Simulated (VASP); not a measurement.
# YHSe (P-6m2) in VASP: further runs, part 3 of 3

VASP 6.6.1.

## 6. Relaxation of cell and atoms, r2SCAN, target pressure 15 GPa, at which the enthalpy is minimised

POSCAR

```
YHSe
1.0
    3.8389141076      0.0000000000      0.0000000000
   -1.9194570538      3.3245971401      0.0000000000
    0.0000000000      0.0000000000      3.9188948636
Y H Se
1 1 1
Direct
    0.0000000000      0.0000000000      0.0000000000
    0.3333333333      0.6666666667      0.0000000000
    0.6666666667      0.3333333333      0.5000000000
```

INCAR.step1

```
ALGO = Normal
EDIFF = 1E-4
ENCUT = 600
GGA = PE
ISMEAR = 0
LASPH = True
LCHARG = False
LREAL = False
LWAVE = True
NELM = 60
PREC = Accurate
SIGMA = 0.01
```

INCAR.step2

```
ALGO = Normal
EDIFF = 1E-7
EDIFFG = -0.002
ENCUT = 600
IBRION = 2
ISIF = 3
ISMEAR = 0
ISTART = 1
LASPH = True
LCHARG = False
LMIXTAU = True
LREAL = False
LWAVE = False
METAGGA = R2SCAN
NELM = 60
NSW = 100
PREC = Accurate
PSTRESS = 150.0
SIGMA = 0.01
```

KPOINTS

```
k-points
0
Gamma
  8 8 6
```

Potentials or basis: VASP PAW PBE potentials, release 64 (Y_sv, H, Se).

Run with:

```
$ cat potpaw_PBE.64/Y_sv/POTCAR potpaw_PBE.64/H/POTCAR potpaw_PBE.64/Se/POTCAR > POTCAR
$ cp INCAR.step1 INCAR
$ mpirun -np 1 vasp_std > vasp.out
$ cp INCAR.step2 INCAR
$ mpirun -np 1 vasp_std > vasp.out
```

OUTCAR:

```text
EDIFF = 1E-7
   EDIFFG = -0.002
   ENCUT = 600
   IBRION = 2
   ISIF = 3
   ISMEAR = 0
   ISTART = 1
   LASPH = True
   LREAL = False
   METAGGA = R2SCAN
   NELM = 60
   NSW = 100
   PREC = Accurate
   PSTRESS = 150.0

 ion  position               nearest neighbor table
   1  0.000  0.000  0.000-   2 2.22   2 2.22   2 2.22   3 2.96   3 2.96   3 2.96   3 2.96   3 2.96
                             3 2.96
   2  0.333  0.667  0.000-   1 2.22   1 2.22   1 2.22
   3  0.667  0.333  0.500-   1 2.96   1 2.96   1 2.96   1 2.96   1 2.96   1 2.96

  LATTYP: Found a hexagonal cell.
 ALAT       =     3.8389141076
 C/A-ratio  =     1.0208342135

  Lattice vectors:

 A1 = (   3.8389141076,   0.0000000000,   0.0000000000)
 A2 = (  -1.9194570538,   3.3245971401,   0.0000000000)
 A3 = (   0.0000000000,   0.0000000000,   3.9188948636)

Analysis of symmetry for initial positions (statically):
=====================================================================
 Subroutine PRICEL returns:
 Original cell was already a primitive cell.

 Routine SETGRP: Setting up the symmetry group for a
 hexagonal supercell.

 Subroutine GETGRP returns: Found 12 space group operations
 (whereof 12 operations were pure point group operations)
 out of a pool of 24 trial point group operations.

The static configuration has the point symmetry D_3h.

Analysis of symmetry for dynamics (positions and initial velocities):
=====================================================================
 Subroutine PRICEL returns:
 Original cell was already a primitive cell.

 Routine SETGRP: Setting up the symmetry group for a
 hexagonal supercell.

 Subroutine GETGRP returns: Found 12 space group operations
 (whereof 12 operations were pure point group operations)
 out of a pool of 24 trial point group operations.

The dynamic configuration has the point symmetry D_3h.

 Subroutine INISYM returns: Found 12 space group operations
 (whereof 12 operations are pure point group operations),
 and found     1 'primitive' translations

----------------------------------------------------------------------------------------

                                     Primitive cell

  volume of cell :      50.0162

  direct lattice vectors                    reciprocal lattice vectors
     3.838914108  0.000000000  0.000000000     0.260490329  0.150394162  0.000000000
    -1.919457054  3.324597140  0.000000000     0.000000000  0.300788323  0.000000000
     0.000000000  0.000000000  3.918894864     0.000000000  0.000000000  0.255173980

  length of vectors
     3.838914108  3.838914108  3.918894864     0.300788323  0.300788323  0.255173980

  position of ions in fractional coordinates (direct lattice)
     0.000000000  0.000000000  0.000000000
     0.333333333  0.666666667  0.000000000
     0.666666667  0.333333333  0.500000000

  ion indices of the primitive-cell ions
   primitive index   ion index
                 1           1
                 2           2
                 3           3

----------------------------------------------------------------------------------------
[... 53 lines left out ...]
   number of dos      NEDOS =    301   number of ions     NIONS =      3
   total plane-waves  NPLWV =  32768
   dimension x,y,z NGX =    32 NGY =   32 NGZ =   32
   dimension x,y,z NGXF=    64 NGYF=   64 NGZF=   64
   ions per type =               1   1   1
   NGX,Y,Z   is equivalent  to a cutoff of  13.86, 13.86, 13.57 a.u.
   NGXF,Y,Z  is equivalent  to a cutoff of  27.72, 27.72, 27.15 a.u.
 SYSTEM =  unknown system
   PREC   = accura    normal or accurate (medium, high low for compatibility)
   ISTART =      1    job   : 0-new  1-cont  2-samecut
   ICHARG =      0    charge: 1-file 2-atom 10-const
   ISPIN  =      1    spin polarized calculation?
   LNONCOLLINEAR =      F non collinear calculations
   LSORBIT =      F    spin-orbit coupling
   LASPH  =      T    aspherical Exc in radial PAW
   ENCUT  =  600.0 eV  44.10 Ry    6.64 a.u.   7.67  7.67  7.83*2*pi/ulx,y,z
   NELM   =     60;   NELMIN=  2; NELMDL=  0     # of ELM steps
   EDIFF  = 0.1E-06   stopping-criterion for ELM
   LREAL  =      F    real-space projection
   EDIFFG = -.2E-02   stopping-criterion for IOM
   NSW    =    100    number of steps for IOM
   IBRION =      2    ionic relax: 0-MD 1-quasi-New 2-CG
   NFREE  =      1    steps in history (QN), initial steepest desc. (CG)
   ISIF   =      3    stress and relaxation
   ISYM   =      2    0-nonsym 1-usesym 2-fastsym
   POTIM  = 0.5000    time-step for ionic-motion
   TEBEG  =    0.0;   TEEND  =   0.0 temperature during run
   PSTRESS=  150.0 pullay stress
   NELECT =      18.0000    total number of electrons
   NUPDOWN=      -1.0000    fix difference up-down
   EMIN   =  10.00;   EMAX   =-10.00  energy-range for DOS
   EFERMI =   0.00;   METHOD = LEGACY
   ISMEAR =     0;   SIGMA  =   0.01  broadening in eV -4-tet -1-fermi 0-gaus
   EFERMI_NEDOS =   21; number of points for ismear=-14 and -15
   IALGO  =     38    algorithm
   IMIX   =      4    mixing-type and parameters
     AMIX     =   0.40;   BMIX     =  1.00
     AMIX_MAG =   1.60;   BMIX_MAG =  1.00
  volume/ion in A,a.u.               =      16.67       112.51
  Fermi-wavevector in a.u.,A,eV,Ry     =   1.164471  2.200531 18.449399  1.355993
  Thomas-Fermi vector in A             =   2.301008
   LORBIT       =      0    0 simple, 1 ext, 2 COOP (PROOUT), +10 PAW based schemes
   METAGGA = R2SCAN    functional components
   LHFCALC =     F    Hartree Fock is set to
   AEXX    =    0.0000 exact exchange contribution
   IVDW    =     0    specifies the selected vdW correction
   LEPSILON=     F    determine dielectric tensor
   LRPA    =     F    only Hartree local field effects (RPA)
 conjugate gradient relaxation of ions
 non-spin polarized calculation
 Gauss-broadening in eV      SIGMA  =   0.01
  energy-cutoff  :      600.00
  volume of cell :       50.02
 maximum number of plane-waves:      1696
 NGX is ok and might be reduce to    32
   NGX = 15   NGY = 15   NGZ = 15

--------------------------------------- Ionic step        1  -------------------------------------------

 number of electron      18.0000000 magnetization

 Free energy of the ion-electron system (eV)
  ---------------------------------------------------
  ext. energy  EPLUGINS =         0.00000000
  ---------------------------------------------------
  free energy    TOTEN  =       -43.05949953 eV

  energy without entropy =      -43.05949953  energy(sigma->0) =      -43.05949953

------------------------ aborting loop because EDIFF is reached ----------------------------------------

  FORCE on cell =-STRESS in cart. coord.  units (eV):
  Direction    XX          YY          ZZ          XY          YZ          ZX
  --------------------------------------------------------------------------------------
  -------------------------------------------------------------------------------------
  Total       -0.0011456     -0.0011456     -0.0007545      0.0000000      0.0000000      0.0000000
  in kB       -0.0366972     -0.0366972     -0.0241700      0.0000000      0.0000000      0.0000000
  external PRESSURE =    -150.0325215 kB  Pullay stress =     150.0000000 kB
[... 260 lines left out ...]
--------------------------------------- Ionic step        8  -------------------------------------------

 number of electron      17.9999999 magnetization

 Free energy of the ion-electron system (eV)
  ---------------------------------------------------
  ext. energy  EPLUGINS =         0.00000000
  ---------------------------------------------------
  free energy    TOTEN  =       -42.80195428 eV

  energy without entropy =      -42.80195428  energy(sigma->0) =      -42.80195428

 E-fermi :   4.7702     XC(G=0): -11.3956

 val. band max:        4.7223157932   @ k =   0.0000   0.0000   0.5000
 cond. band min:       6.7869119548   @ k =   0.0000   0.0000   0.0000
 fundamental gap:      2.0645961616
 Fermi energy:         4.7702348005

 k-point     1 :       0.0000    0.0000    0.0000
  band No.  band energies     occupation
      1     -38.2432      2.00000
      2     -17.6270      2.00000
      3     -17.4750      2.00000
      4     -17.4750      2.00000
      5      -9.3937      2.00000
      6       0.9327      2.00000
      7       3.0591      2.00000
      8       3.1018      2.00000
      9       3.1018      2.00000
     10       6.7869      0.00000
     11       9.5107      0.00000
     12       9.5107      0.00000
     13       9.6928      0.00000
[... 354 lines left out ...]
  band No.  band energies     occupation
      1     -38.1940      2.00000
      2     -17.8949      2.00000
      3     -17.7731      2.00000
      4     -17.5381      2.00000
      5      -8.1866      2.00000
      6      -0.2545      2.00000
      7       1.0912      2.00000
      8       2.1600      2.00000
      9       2.5284      2.00000
     10       8.5692      0.00000
     11       9.4635      0.00000
     12      10.4708      0.00000
     13      11.7495      0.00000

 [... further k-points ...]
[... 5 lines left out ...]
  --------------------------------------------------------------------------------------
  -------------------------------------------------------------------------------------
  Total        4.1120206      4.1120206      4.1050883     -0.0000000     -0.0000000      0.0000000
  in kB      150.2183607    150.2183607    149.9651108     -0.0000000     -0.0000000      0.0000000
  external PRESSURE =       0.1339441 kB  Pullay stress =     150.0000000 kB
[... 22 lines left out ...]
  energy  without entropy=      -42.8019542835  energy(sigma->0) =      -42.80195428

  enthalpy is  TOTEN    =       -38.6959109718 eV   P V=        4.1060433118

 reached required accuracy - stopping structural energy minimisation
```

Wall time 8.3 min (1 thread of Intel Xeon Platinum 8259CL at 2.50GHz (Skylake/Cascade Lake), shared host); peak memory 0.25 GiB.

Results:

```yaml
Free_energy: -42.8020 eV
Relaxed_volume: 14.62 Å³/atom
Relaxed_cell: a = 3.674 Å, b = 3.674 Å, c = 3.751 Å, α = 90.00°, β = 90.00°, γ = 120.00°
Space_group_after_relaxing_to_0.1_Å: P-6m2 (No. 187)
Energy_change_on_relaxing_the_run_minimises_the_enthalpy: +85.8 meV/atom
Ionic_steps: 8
Pressure_after_relaxing: 15.0 GPa
Band_gap_on_the_k_mesh: 2.06 eV (least direct gap 2.31 eV)
```

Step by step:
| step | energy change (eV) | largest force (eV/Å) | pressure (GPa) | volume (Å³) |
| --- | --- | --- | --- | --- |
| 1 | 0.0000 | 0.0000 | 0.00 | 50.02 |
| 2 | 0.8856 | 0.0000 | 33.04 | 39.54 |
| 3 | 0.2506 | 0.0000 | 14.75 | 43.93 |
| 4 | 0.2614 | 0.0000 | 15.14 | 43.82 |
| 5 | 0.2543 | 0.0000 | 14.88 | 43.89 |
| 6 | 0.2579 | 0.0000 | 15.01 | 43.85 |
| 7 | 0.2575 | 0.0000 | 14.99 | 43.86 |
| 8 | 0.2575 | 0.0000 | 15.01 | 43.86 |

Final structure:
```
Y H Se
1.0
     3.67450    0.00000    0.00000
    -1.83725    3.18221    0.00000
     0.00000    0.00000    3.75073
Y H Se
1 1 1
Cartesian
  0.0000 0.0000 0.0000
  0.0000 2.1215 0.0000
  1.8372 1.0607 1.8754
```

Levels at points of the mesh, in eV from the valence-band top:
```
           k point  band 5  band 6  band 7  band 8  band 9  band 10  band 11  band 12  band 13
(0.00, 0.00, 0.00)  -14.12   -3.79   -1.66   -1.62   -1.62     2.06     4.79     4.79     4.97
(0.50, 0.00, 0.00)  -12.81   -5.83   -2.63   -2.35   -1.45     3.48     4.14     5.48     5.63
(0.00, 0.00, 0.50)  -12.88   -6.88   -1.17   -1.17    0.00     2.31     2.31     4.52     4.52
(0.50, 0.00, 0.50)  -12.88   -4.33   -4.00   -3.29   -2.56     4.71     6.03     6.15     7.58
```

Caveat: the cell is relaxed towards a set pressure, so the run minimises the enthalpy, not the energy; the PAW data sets were made with another functional, which shifts forces and pressure a little.

## 7. The runs side by side

```csv
cell,gap on the mesh (eV),pressure (GPa)
relaxed to 2 GPa,2.08,2.0
relaxed to 4 GPa,2.07,4.0
relaxed to 7 GPa,2.07,7.0
relaxed to 10 GPa,2.07,10.0
relaxed to 15 GPa,2.06,15.0
```

Alike in all rows: task relaxation of cell and atoms; level r2SCAN; potentials or basis VASP PAW PBE potentials, release 64 (Y_sv, H, Se); no spin polarisation; k mesh 8 × 8 × 6; cutoff (eV) 600; smearing gaussian 0.01 eV.

Caveats: the cell is relaxed towards a set pressure, so the run minimises the enthalpy, not the energy; the PAW data sets were made with another functional, which shifts forces and pressure a little.

Absolute energies hang on the potentials; compare differences alone.
